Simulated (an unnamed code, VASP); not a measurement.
# NaH in two plane-wave programs, part 2 of 2

Wanted: the spread between two codes on one cell, functional and k mesh.

VASP 6.6.1 and the unnamed code.

So far. Step 2 (VASP: single point, PBE): The run ends at a pressure of -1.11 GPa. Step 3 (unnamed code: single point, PBE): The run ends at a pressure of -0.65 GPa.

## Step 7: Side by side

Compared:

```csv
quantity,unnamed code,VASP,difference
ε∞ xx,3.12,3.12,+0.15 %
ε∞ yy,3.12,3.12,+0.15 %
ε∞ zz,3.12,3.12,+0.15 %
Born charge of Na1 (mean of the diagonal) (e),0.98,0.98,0.00
Born charge of H2 (mean of the diagonal) (e),-0.98,-0.98,0.00
```

## Step 8: unnamed code: single point, LDA

A single point gives forces, pressure and levels at one fixed geometry, so differences don't come from the geometry; what else differs is listed under the comparison.

input.yaml

```yaml
crystal:
  lattice:
    - [0.0, 2.44, 2.44]
    - [2.44, 0.0, 2.44]
    - [2.44, 2.44, 0.0]
  atoms:
    - { symbol: Na, position: [0.0, 0.0, 0.0] }
    - { symbol: H, position: [0.5, 0.5, 0.5] }
hamiltonian:
  xc: lda
  pseudopotentials: { kind: paw }
kpoints:
  mp_grid: { grid: [12, 12, 12] }
scf:
  occupations: { method: gaussian, width: 0.05 }
  n_extra_bands: 4
output:
  forces: true
  stress: true
  eigenvalues: true
```

Started as:

```sh
$ dft run input.yaml --threads 2 --pin off --max-ram 4608MiB --backend cpu --events-out ev --progress --plain --runs-dir out
```

Numbers of over 12 decimals in the logs are rounded to 6 here.

The program printed:

```text
[...]
Crystal: 2 atoms, lattice volume = 29.054 Å³
Basis set: ecut = 420 eV, 537 PW (Γ)
Bands: 9, of which v1, the nominal top of the filled ones, is band 5 counted from 1 (4 counted from 0)
Symmetry: 48 space group operations
[...]
k-points: 72 of 1728
[...]
Free energy (F): -1482.657631 eV
[...]
Internal energy: -1482.657631 eV  (E = F + TS)
E sigma→0 (E₀):  -1482.657631 eV
Fermi energy:    2.251634 eV
[...]
--- Stress (GPa, compression-positive) ---
       -2.611553       0.000000      -0.000000
        0.000000      -2.611553       0.000000
       -0.000000      -0.000000      -2.611553
  P = ⅓ Tr σ = -2.6116 GPa (-26.116 kbar)
--- Band table (eV; the first three rows and the last of 72) ---
[...]
[key lines of the parts left out:]
SCF converged after 6 iterations
```

It took 1.1 s on 2 threads of Arm Neoverse N1, shared host; peak memory 0.26 GiB.

The run ends at a pressure of -2.61 GPa.

## Step 9: VASP: single point, LDA

The same cell, functional (in two slightly different forms), mesh and smearing now go to VASP, with its own data sets and cutoff.

INCAR

```
SYSTEM = NaH
PREC = Accurate
ENCUT = 400
EDIFF = 1E-07
NELM = 100
ISMEAR = 0
SIGMA = 0.05
LREAL = .FALSE.
ALGO = Normal
GGA = CA
NBANDS = 20
LWAVE = .FALSE.
LCHARG = .FALSE.
KPAR = 4
LOPTICS = .TRUE.
NEDOS = 2000
CSHIFT = 0.2
```

POSCAR

```
NaH
1.0
    0.0000000000      2.4400000000      2.4400000000
    2.4400000000      0.0000000000      2.4400000000
    2.4400000000      2.4400000000      0.0000000000
Na H
1 1
Direct
    0.0000000000      0.0000000000      0.0000000000
    0.5000000000      0.5000000000      0.5000000000
```

KPOINTS

```
Automatic mesh
0
Gamma
12 12 12
0 0 0
```

PAW data sets: Na_pv and H (PBE family, release 64).

Started as:

```sh
$ mpirun -np 4 vasp_std
```

The program printed:

```text
[banner, memory and clock lines left out]
running    4 mpi-ranks, on    1 nodes
[...]
|                                                                             |
|               ----> ADVICE to this user running VASP <----                  |
|                                                                             |
|     You enforced a specific xc type in the INCAR file but a different       |
|     [... a line on the potential file left out ...]
|     I HOPE YOU KNOW WHAT YOU ARE DOING!                                     |
|                                                                             |

 LDA part: xc-table for (Slater(with rela. corr.)+CA(PZ))
 , standard interpolation
 POSCAR, INCAR and KPOINTS ok, starting setup
[...]
entering main loop
       N       E                     dE             d eps       ncg     rms          rms(c)
DAV:   1     0.582973126645E+02    0.58297E+02   -0.30580E+03  3028   0.334E+02
DAV:   2    -0.301979005533E+01   -0.61317E+02   -0.58673E+02  3256   0.153E+02
DAV:   3    -0.554784724514E+01   -0.25281E+01   -0.25210E+01  3468   0.261E+01
DAV:   4    -0.555876863354E+01   -0.10921E-01   -0.10920E-01  3384   0.171E+00
[...]
DAV:  10    -0.520300504744E+01    0.11407E-04   -0.42359E-05  3352   0.209E-02    0.191E-03
DAV:  11    -0.520300536332E+01   -0.31588E-06   -0.71436E-07  3528   0.306E-03    0.171E-03
DAV:  12    -0.520300535831E+01    0.50111E-08   -0.28459E-08  2400   0.486E-04
   1 F= -.52030054E+01 E0= -.52030054E+01  d E =-.145581E-12
 optical routines
 imaginary and real dielectric function
 recalculating local potential from charge density
 direction            1
 direction            2
 direction            3
```

From OUTCAR (step 9):

```text
  Total       -0.5505432     -0.5505432     -0.5505432     -0.0000000      0.0000000      0.0000000
  in kB      -30.3600519    -30.3600519    -30.3600519     -0.0000000      0.0000000      0.0000000
  external PRESSURE =     -30.3600519 kB  Pullay stress =       0.0000000 kB

 POSITION                                       TOTAL-FORCE (eV/Angst)
 -----------------------------------------------------------------------------------
      0.00000      0.00000      0.00000         0.000000     -0.000000     -0.000000
      2.44000      2.44000      2.44000        -0.000000      0.000000      0.000000
 -----------------------------------------------------------------------------------
    total drift:                                0.000000     -0.000000     -0.000000

  FREE ENERGIE OF THE ION-ELECTRON SYSTEM (eV)
  ---------------------------------------------------
  free  energy   TOTEN  =        -5.2030053583 eV

  energy  without entropy=       -5.2030053583  energy(sigma->0) =       -5.20300536

[... 1 part as in an earlier step ...]

[... 2 further parts left out ...]
[key lines of the parts left out:]
E-fermi :  -1.0916
```

## Step 10: Differences

What differs besides the data sets and the points named for the pairs above, as far as they apply: the two LDA forms differ slightly; the unnamed code makes its cores anew for this functional, VASP keeps those of its PBE data sets; VASP's log shows a relativistic correction to its local exchange, the unnamed code's none. Total energies have different zeros and are not compared.

The two programs side by side:

```csv
quantity,unnamed code,VASP,difference
pressure (GPa),-2.61,-3.04,+0.42
pressure without the unnamed code's Pulay correction (GPa),-2.67,-3.04,+0.37
gap on the k mesh (eV),3.365,3.361,+0.004
```

A gap on the mesh is an upper bound, since the band edges may lie between its points. The unnamed code's pressure holds a Pulay correction of 0.05 GPa; VASP's holds none.

## Step 11: What came out

```
difference in gap on the k mesh (single point, PBE) : 0.0064 eV
difference in ε∞ xx (dielectric response, PBE)      : 0.15 %
difference in gap on the k mesh (single point, LDA) : 0.0036 eV
```

In words: The difference in gap on the k mesh is 0.0064 eV (single point, PBE), within the 0.08 eV picked in this series as the mark of a large difference. How closely two codes agree says nothing of how well the functional describes the real material.

[Lines on the potential files, build, host, timing and source positions are cut from VASP's logs without a mark.]

[Logs are printed without paths, hosts, clocks, repeated set-up lines and the standing remarks that a program may print on its own settings, such as how far it seeks lower states.]

[Hosts, paths, dates, database ids (printed as entryN), source tags and the programs' standing remarks are cut or masked in the printed files.]
